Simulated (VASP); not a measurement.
# SnAs (Fm-3m) in VASP: notebook

SnAs is run at these levels: LDA, BLYP+D3(BJ), PBEsol; tasks: single point.

Everything below comes from runs of VASP 6.6.1. Logs are shortened: lines on timing, memory, paths and dates and some standing lists are left out, and cuts for length are marked.

## 1. The cell of the first run

It takes space group Fm-3m (No. 225, cubic). Conventional cell: a = 5.670 Å, b = 5.670 Å, c = 5.670 Å, α = 90.00°, β = 90.00°, γ = 90.00°. Within 3.7 Å of Sn (site symmetry m-3m) lie 6 As at 2.84 Å. As (site symmetry m-3m) has 6 Sn at 2.84 Å within 3.7 Å.

## 2. Single point, LDA

INCAR

```
SYSTEM = SnAs
PREC = Accurate ; ENCUT = 520
EDIFF = 1E-7 ; ISMEAR = 1
SIGMA = 0.1 ; LREAL = .FALSE.
LASPH = .TRUE. ; NELM = 100
ALGO = Normal ; ISIF = 2
LWAVE = .FALSE. ; LCHARG = .FALSE.
NBANDS = 16
```

KPOINTS

```
regular mesh
0
G
  7 7 7
  0 0 0
```

POSCAR

```
SnAs
1.0
    0.0000000000      2.8352193557      2.8352193557
    2.8352193557      0.0000000000      2.8352193557
    2.8352193557      2.8352193557      0.0000000000
Sn As
1 1
Direct
    0.0000000000      0.0000000000      0.0000000000
    0.5000000000      0.5000000000      0.5000000000
```

Potentials or basis: VASP PAW LDA potentials, release 64 (Sn_d, As).

Launch:

```bash
cat potpaw_LDA.64/Sn_d/POTCAR potpaw_LDA.64/As/POTCAR > POTCAR
mpirun -np 1 vasp_std > vasp.out
```

OUTCAR:

```text
SYSTEM = SnAs
   PREC = Accurate
   ENCUT = 520
   EDIFF = 1E-7
   ISMEAR = 1
   LREAL = .FALSE.
   LASPH = .TRUE.
   NELM = 100
   ISIF = 2

 ion  position               nearest neighbor table
   1  0.000  0.000  0.000-   2 2.84   2 2.84   2 2.84   2 2.84   2 2.84   2 2.84
   2  0.500  0.500  0.500-   1 2.84   1 2.84   1 2.84   1 2.84   1 2.84   1 2.84

  LATTYP: Found a face centered cubic cell.
 ALAT       =     5.6704387114

  Lattice vectors:

 A1 = (   0.0000000000,   2.8352193557,   2.8352193557)
 A2 = (   2.8352193557,   0.0000000000,   2.8352193557)
 A3 = (   2.8352193557,   2.8352193557,   0.0000000000)

Analysis of symmetry for initial positions (statically):
=====================================================================
 Subroutine PRICEL returns:
 Original cell was already a primitive cell.

 Routine SETGRP: Setting up the symmetry group for a
 face centered cubic supercell.

 Subroutine GETGRP returns: Found 48 space group operations
 (whereof 48 operations were pure point group operations)
 out of a pool of 48 trial point group operations.

The static configuration has the point symmetry O_h .

Analysis of symmetry for dynamics (positions and initial velocities):
=====================================================================
 Subroutine PRICEL returns:
 Original cell was already a primitive cell.

 Routine SETGRP: Setting up the symmetry group for a
 face centered cubic supercell.

 Subroutine GETGRP returns: Found 48 space group operations
 (whereof 48 operations were pure point group operations)
 out of a pool of 48 trial point group operations.

The dynamic configuration has the point symmetry O_h .

 Subroutine INISYM returns: Found 48 space group operations
 (whereof 48 operations are pure point group operations),
 and found     1 'primitive' translations

----------------------------------------------------------------------------------------

                                     Primitive cell

  volume of cell :      45.5816

  direct lattice vectors                    reciprocal lattice vectors
     0.000000000  2.835219356  2.835219356    -0.176353198  0.176353198  0.176353198
     2.835219356  0.000000000  2.835219356     0.176353198 -0.176353198  0.176353198
     2.835219356  2.835219356  0.000000000     0.176353198  0.176353198 -0.176353198

  length of vectors
     4.009605665  4.009605665  4.009605665     0.305452699  0.305452699  0.305452699

  position of ions in fractional coordinates (direct lattice)
     0.000000000  0.000000000  0.000000000
     0.500000000  0.500000000  0.500000000

  ion indices of the primitive-cell ions
   primitive index   ion index
                 1           1
                 2           2

----------------------------------------------------------------------------------------

 KPOINTS: regular mesh

Automatic generation of k-mesh.
 Grid dimensions read from file:
 generate k-points for:    7    7    7

 Generating k-lattice:

  Cartesian coordinates                     Fractional coordinates (reciprocal lattice)
    -0.025193314  0.025193314  0.025193314     0.142857143  0.000000000  0.000000000
     0.025193314 -0.025193314  0.025193314     0.000000000  0.142857143  0.000000000
     0.025193314  0.025193314 -0.025193314     0.000000000  0.000000000  0.142857143

  Length of vectors
     0.043636100  0.043636100  0.043636100

  Shift w.r.t. Gamma in fractional coordinates (k-lattice)
     0.000000000  0.000000000  0.000000000

 Subroutine IBZKPT returns following result:
 ===========================================

 Found     20 irreducible k-points:

 Following reciprocal coordinates:
            Coordinates               Weight
  0.000000  0.000000  0.000000      1.000000
  0.142857  0.000000  0.000000      8.000000
  0.285714  0.000000  0.000000      8.000000
  0.428571  0.000000  0.000000      8.000000
  0.142857  0.142857  0.000000      6.000000
  0.285714  0.142857  0.000000     24.000000
[... 12 lines left out ...]
 -0.428571  0.428571  0.142857     24.000000
 -0.285714  0.428571  0.142857     24.000000
   k-points           NKPTS =     20   k-points in BZ     NKDIM =     20   number of bands    NBANDS=     16
   number of dos      NEDOS =    301   number of ions     NIONS =      2
   total plane-waves  NPLWV =  27000
   dimension x,y,z NGX =    30 NGY =   30 NGZ =   30
   dimension x,y,z NGXF=    60 NGYF=   60 NGZF=   60
   ions per type =               1   1
   NGX,Y,Z   is equivalent  to a cutoff of  12.44, 12.44, 12.44 a.u.
   NGXF,Y,Z  is equivalent  to a cutoff of  24.88, 24.88, 24.88 a.u.
 SYSTEM =  SnAs
   PREC   = accura    normal or accurate (medium, high low for compatibility)
   ISTART =      0    job   : 0-new  1-cont  2-samecut
   ICHARG =      2    charge: 1-file 2-atom 10-const
   ISPIN  =      1    spin polarized calculation?
   LNONCOLLINEAR =      F non collinear calculations
   LSORBIT =      F    spin-orbit coupling
   LASPH  =      T    aspherical Exc in radial PAW
   ENCUT  =  520.0 eV  38.22 Ry    6.18 a.u.   7.46  7.46  7.46*2*pi/ulx,y,z
   NELM   =    100;   NELMIN=  2; NELMDL= -5     # of ELM steps
   EDIFF  = 0.1E-06   stopping-criterion for ELM
   LREAL  =      F    real-space projection
   EDIFFG = 0.1E-05   stopping-criterion for IOM
   NSW    =      0    number of steps for IOM
   IBRION =     -1    ionic relax: 0-MD 1-quasi-New 2-CG
   NFREE  =      0    steps in history (QN), initial steepest desc. (CG)
   ISIF   =      2    stress and relaxation
   ISYM   =      2    0-nonsym 1-usesym 2-fastsym
   POTIM  = 0.5000    time-step for ionic-motion
   TEBEG  =    0.0;   TEEND  =   0.0 temperature during run
   PSTRESS=    0.0 pullay stress
   NELECT =      19.0000    total number of electrons
   NUPDOWN=      -1.0000    fix difference up-down
   EMIN   =  10.00;   EMAX   =-10.00  energy-range for DOS
   EFERMI =   0.00;   METHOD = LEGACY
   ISMEAR =     1;   SIGMA  =   0.10  broadening in eV -4-tet -1-fermi 0-gaus
   EFERMI_NEDOS =   21; number of points for ismear=-14 and -15
   IALGO  =     38    algorithm
   IMIX   =      4    mixing-type and parameters
     AMIX     =   0.40;   BMIX     =  1.00
     AMIX_MAG =   1.60;   BMIX_MAG =  1.00
  volume/ion in A,a.u.               =      22.79       153.80
  Fermi-wavevector in a.u.,A,eV,Ry     =   1.222914  2.310973 20.347778  1.495519
  Thomas-Fermi vector in A             =   2.358044
   LORBIT       =      0    0 simple, 1 ext, 2 COOP (PROOUT), +10 PAW based schemes
   GGA     = CA    functional components
   LHFCALC =     F    Hartree Fock is set to
   AEXX    =    0.0000 exact exchange contribution
   IVDW    =     0    specifies the selected vdW correction
   LEPSILON=     F    determine dielectric tensor
   LRPA    =     F    only Hartree local field effects (RPA)
 non-spin polarized calculation
 Methfessel and Paxton  Order N= 1 SIGMA  =   0.10
  energy-cutoff  :      520.00
  volume of cell :       45.58
 maximum number of plane-waves:      1243
 NGX is ok and might be reduce to    30
   NGX = 15   NGY = 15   NGZ = 15

 number of electron      19.0000000 magnetization

 Free energy of the ion-electron system (eV)
  ---------------------------------------------------
  ext. energy  EPLUGINS =         0.00000000
  ---------------------------------------------------
  free energy    TOTEN  =       -10.02097061 eV

  energy without entropy =      -10.01957620  energy(sigma->0) =      -10.02050581

 E-fermi :   7.2626     XC(G=0): -10.6643

 val. band max:        7.2550707031   @ k =  -0.4286   0.1429   0.0000
 cond. band min:       7.2961355725   @ k =   0.1429   0.0000   0.0000
 fundamental gap:      0.0410648694
 Fermi energy:         7.2625591890

 k-point     1 :       0.0000    0.0000    0.0000
  band No.  band energies     occupation
      1     -14.2295      2.00000
      2     -14.2295      2.00000
      3     -14.2147      2.00000
      4     -14.2147      2.00000
      5     -14.2147      2.00000
      6      -6.1651      2.00000
[... 8 lines left out ...]
     15      13.3312      0.00000
     16      13.3312      0.00000

 k-point     2 :       0.1429    0.0000    0.0000
  band No.  band energies     occupation
      1     -14.2320      2.00000
      2     -14.2320      2.00000
      3     -14.2140      2.00000
      4     -14.2106      2.00000
      5     -14.2106      2.00000
      6      -5.9146      2.00000
[... 8 lines left out ...]
     15      13.8980      0.00000
     16      13.8980      0.00000

 k-point     3 :       0.2857    0.0000    0.0000
  band No.  band energies     occupation
      1     -14.2391      2.00000
      2     -14.2391      2.00000
      3     -14.2126      2.00000
      4     -14.1999      2.00000
      5     -14.1999      2.00000
      6      -5.1942      2.00000
[... 8 lines left out ...]
     15      15.3404      0.00000
     16      15.3404      0.00000

 k-point     4 :       0.4286    0.0000    0.0000
  band No.  band energies     occupation
      1     -14.2451      2.00000
      2     -14.2451      2.00000
      3     -14.2116      2.00000
      4     -14.1909      2.00000
      5     -14.1909      2.00000
      6      -4.2270      2.00000
[... 8 lines left out ...]
     15      17.4800      0.00000
     16      17.4800      0.00000

 k-point     5 :       0.1429    0.1429    0.0000
  band No.  band energies     occupation
      1     -14.2382      2.00000
      2     -14.2265      2.00000
      3     -14.2175      2.00000
      4     -14.2080      2.00000
      5     -14.2080      2.00000
      6      -5.8302      2.00000
[... 8 lines left out ...]
     15      14.9551      0.00000
     16      14.9551      0.00000

 k-point     6 :       0.2857    0.1429    0.0000
  band No.  band energies     occupation
      1     -14.2471      2.00000
      2     -14.2286      2.00000
      3     -14.2172      2.00000
      4     -14.2010      2.00000
      5     -14.1982      2.00000
      6      -5.2637      2.00000
[... 8 lines left out ...]
     15      15.9936      0.00000
     16      16.2962      0.00000

 k-point     7 :       0.4286    0.1429    0.0000
  band No.  band energies     occupation
      1     -14.2526      2.00000
      2     -14.2359      2.00000
      3     -14.2121      2.00000
      4     -14.1954      2.00000
      5     -14.1892      2.00000
      6      -4.3434      2.00000
[... 8 lines left out ...]
     15      17.7930      0.00000
     16      18.2788      0.00000

 k-point     8 :      -0.4286    0.1429    0.0000
  band No.  band energies     occupation
      1     -14.2507      2.00000
      2     -14.2416      2.00000
      3     -14.2083      2.00000
      4     -14.1930      2.00000
      5     -14.1893      2.00000
      6      -3.8561      2.00000
[... 8 lines left out ...]
     15      17.0207      0.00000
     16      17.2572      0.00000

 k-point     9 :      -0.2857    0.1429    0.0000
  band No.  band energies     occupation
      1     -14.2425      2.00000
      2     -14.2419      2.00000
      3     -14.2099      2.00000
      4     -14.1979      2.00000
      5     -14.1947      2.00000
      6      -4.6705      2.00000
[... 8 lines left out ...]
     15      15.1471      0.00000
     16      18.4713      0.00000
[... 96 lines left out ...]
 k-point    15 :       0.4286    0.4286    0.0000
  band No.  band energies     occupation
      1     -14.2837      2.00000
      2     -14.2290      2.00000
      3     -14.2144      2.00000
      4     -14.1793      2.00000
      5     -14.1793      2.00000
      6      -3.6574      2.00000
[... 8 lines left out ...]
     15      18.7416      0.00000
     16      20.6870      0.00000

 k-point    16 :      -0.4286    0.4286    0.0000
  band No.  band energies     occupation
      1     -14.2817      2.00000
      2     -14.2249      2.00000
      3     -14.2179      2.00000
      4     -14.1811      2.00000
      5     -14.1791      2.00000
      6      -3.3413      2.00000
[... 8 lines left out ...]
     15      19.1632      0.00000
     16      19.5753      0.00000

 k-point    17 :       0.4286    0.2857    0.1429
  band No.  band energies     occupation
      1     -14.2556      2.00000
      2     -14.2296      2.00000
      3     -14.2161      2.00000
      4     -14.1931      2.00000
      5     -14.1928      2.00000
      6      -4.5849      2.00000
[... 8 lines left out ...]
     15      17.0173      0.00000
     16      18.3352      0.00000

 k-point    18 :      -0.4286    0.2857    0.1429
  band No.  band energies     occupation
      1     -14.2593      2.00000
      2     -14.2340      2.00000
      3     -14.2084      2.00000
      4     -14.1965      2.00000
      5     -14.1856      2.00000
      6      -3.7346      2.00000
[... 8 lines left out ...]
     15      16.3948      0.00000
     16      18.4317      0.00000

 k-point    19 :      -0.4286    0.4286    0.1429
  band No.  band energies     occupation
      1     -14.2742      2.00000
      2     -14.2228      2.00000
      3     -14.2197      2.00000
      4     -14.1882      2.00000
      5     -14.1794      2.00000
      6      -3.4917      2.00000
[... 8 lines left out ...]
     15      17.6196      0.00000
     16      19.9811      0.00000

 k-point    20 :      -0.2857    0.4286    0.1429
  band No.  band energies     occupation
      1     -14.2678      2.00000
      2     -14.2291      2.00000
      3     -14.2085      2.00000
      4     -14.1984      2.00000
      5     -14.1796      2.00000
      6      -3.2710      2.00000
[... 8 lines left out ...]
     15      16.4912      0.00000
     16      19.7364      0.00000

------------------------ aborting loop because EDIFF is reached ----------------------------------------

  FORCE on cell =-STRESS in cart. coord.  units (eV):
  Direction    XX          YY          ZZ          XY          YZ          ZX
  --------------------------------------------------------------------------------------
  -------------------------------------------------------------------------------------
  Total        0.0348235      0.0348235      0.0348235     -0.0000000      0.0000000     -0.0000000
  in kB        1.2240319      1.2240319      1.2240319     -0.0000000      0.0000000     -0.0000000
  external PRESSURE =       1.2240319 kB  Pullay stress =       0.0000000 kB

 VOLUME and BASIS-vectors are now :
 -----------------------------------------------------------------------------
  energy-cutoff  :      520.00
  volume of cell :       45.58
      direct lattice vectors                 reciprocal lattice vectors
     0.000000000  2.835219356  2.835219356    -0.176353198  0.176353198  0.176353198
     2.835219356  0.000000000  2.835219356     0.176353198 -0.176353198  0.176353198
     2.835219356  2.835219356  0.000000000     0.176353198  0.176353198 -0.176353198

 POSITION                                       TOTAL-FORCE (eV/Angst)
 -----------------------------------------------------------------------------------
      0.00000      0.00000      0.00000         0.000000      0.000000      0.000000
      2.83522      2.83522      2.83522        -0.000000     -0.000000     -0.000000
 -----------------------------------------------------------------------------------
    total drift:                               -0.000000      0.000000      0.000000

  FREE ENERGIE OF THE ION-ELECTRON SYSTEM (eV)
  ---------------------------------------------------
  free  energy   TOTEN  =       -10.0209706113 eV

  energy  without entropy=      -10.0195762027  energy(sigma->0) =      -10.02050581
```

Wall time 26 s (1 thread of Intel Xeon 8259CL, shared host); peak memory 0.15 GiB.

What came out:

```
Free energy            : -10.0210 eV
Pressure               : 0.1 GPa
Band gap on the k mesh : zero (an odd number of electrons rules out a gap without spin polarisation)
```

Levels at points of the mesh, in eV from the Fermi level:
| k point | band 8 | band 9 | band 10 | band 11 | band 12 | band 13 |
| --- | --- | --- | --- | --- | --- | --- |
| (0.00, 0.00, 0.00) | -1.15 | -1.15 | -1.15 | 5.52 | 5.52 | 5.52 |

Caveat: spin-orbit coupling is left out, which moves the levels of the heavy elements.

## 3. Single point, BLYP+D3(BJ)

This run uses another cell than the first one, of 23.98 Å³/atom.

INCAR

```
SYSTEM = SnAs
PREC = Accurate
ENCUT = 520
EDIFF = 1E-7
ISMEAR = 1
SIGMA = 0.1
LREAL = .FALSE.
LASPH = .TRUE.
NELM = 80
ALGO = Normal
ISIF = 2
LWAVE = .FALSE.
LCHARG = .FALSE.
GGA = B5
ALDAX = 1.0
AGGAX = 1.0
AGGAC = 1.0
ALDAC = 0.0
IVDW = 12
VDW_S6 = 1.0
VDW_S8 = 2.6996
VDW_A1 = 0.4298
VDW_A2 = 4.2359
NBANDS = 16
```

KPOINTS

```
Automatic mesh
0
G
  7 7 7
  0 0 0
```

POSCAR

```
SnAs
1.0
    0.0000000000      2.8838495118      2.8838495118
    2.8838495118      0.0000000000      2.8838495118
    2.8838495118      2.8838495118      0.0000000000
Sn As
1 1
Direct
    0.0000000000      0.0000000000      0.0000000000
    0.5000000000      0.5000000000      0.5000000000
```

Potentials or basis: VASP PAW PBE potentials, release 64 (Sn_d, As).

Launch:

```bash
cat potpaw_PBE.64/Sn_d/POTCAR potpaw_PBE.64/As/POTCAR > POTCAR
mpirun -np 1 vasp_std > vasp.out
```

Run time: 54 s. Hardware: 1 thread of Intel Xeon 8259CL, shared host; peak memory 0.18 GiB.

Results (log left out):

* Free energy: -8.9227 eV
* Pressure: 0.2 GPa
* Band gap on the k mesh: zero (an odd number of electrons rules out a gap without spin polarisation)
* Dispersion energy per atom: -0.951 eV

Levels at points of the mesh, in eV from the Fermi level:
```
           k point  band 7  band 8  band 9  band 10  band 11  band 12  band 13  band 14
(0.00, 0.00, 0.00)   -3.01   -1.14   -1.14    -1.14     5.27     5.27     5.27     6.27
```

Caveat: the PAW data sets were made with another functional, which shifts forces and pressure a little; spin-orbit coupling is left out, which moves the levels of the heavy elements.

## 4. Single point, PBEsol

This run uses another cell than the first one, of 23.34 Å³/atom.

INCAR

```
SYSTEM = SnAs
PREC = Accurate
ENCUT = 520
EDIFF = 1E-6
ISMEAR = 1
SIGMA = 0.1
LREAL = .False.
LASPH = .True.
NELM = 100
ALGO = Normal
ISIF = 2
LWAVE = .False.
LCHARG = .False.
GGA = PS
NBANDS = 16
```

KPOINTS

```
Automatic mesh
0
Gamma
  7 7 7
  0 0 0
```

POSCAR

```
SnAs
1.0
    0.0000000000      2.8578655827      2.8578655827
    2.8578655827      0.0000000000      2.8578655827
    2.8578655827      2.8578655827      0.0000000000
Sn As
1 1
Direct
    0.0000000000      0.0000000000      0.0000000000
    0.5000000000      0.5000000000      0.5000000000
```

Launch:

```bash
cat potpaw_PBE.64/Sn_d/POTCAR potpaw_PBE.64/As/POTCAR > POTCAR
mpirun -np 1 vasp_std > vasp.out
```

Wall time 29 s (1 thread of Intel Xeon 8259CL, shared host); peak memory 0.17 GiB.

It converged, with:

```
Free energy            : -9.5008 eV
Pressure               : 0.0 GPa
Band gap on the k mesh : zero (an odd number of electrons rules out a gap without spin polarisation)
```

Levels at points of the mesh, in eV from the Fermi level:
```tsv
k point	band 7	band 8	band 9	band 10	band 11	band 12	band 13	band 14
(0.00, 0.00, 0.00)	-2.66	-1.10	-1.10	-1.10	5.48	5.48	5.48	5.99
```

Caveat: the PAW data sets were made with another functional, which shifts forces and pressure a little; spin-orbit coupling is left out, which moves the levels of the heavy elements.

## 5. The runs side by side

```tsv
level	potentials or basis	cell	gap on the mesh (eV)	pressure (GPa)
LDA	VASP PAW LDA potentials, release 64 (Sn_d, As)	a = 4.010 Å, angles 60.0°, 2 atoms	none	0.1
BLYP+D3(BJ)	VASP PAW PBE potentials, release 64 (Sn_d, As)	a = 4.078 Å, angles 60.0°, 2 atoms	none	0.2
PBEsol	VASP PAW PBE potentials, release 64 (Sn_d, As)	a = 4.042 Å, angles 60.0°, 2 atoms	none	0.0
```

Alike in all rows: task single point; no spin polarisation; k mesh 7 × 7 × 7; cutoff (eV) 520; smearing methfessel-paxton 0.1 eV.

Caveats: spin-orbit coupling is left out, which moves the levels of the heavy elements; the PAW data sets were made with another functional, which shifts forces and pressure a little (at least some runs).

Absolute energies hang on the potentials; compare differences alone.

The gap in the log of VASP goes by the Fermi energy; the results here count the filled bands.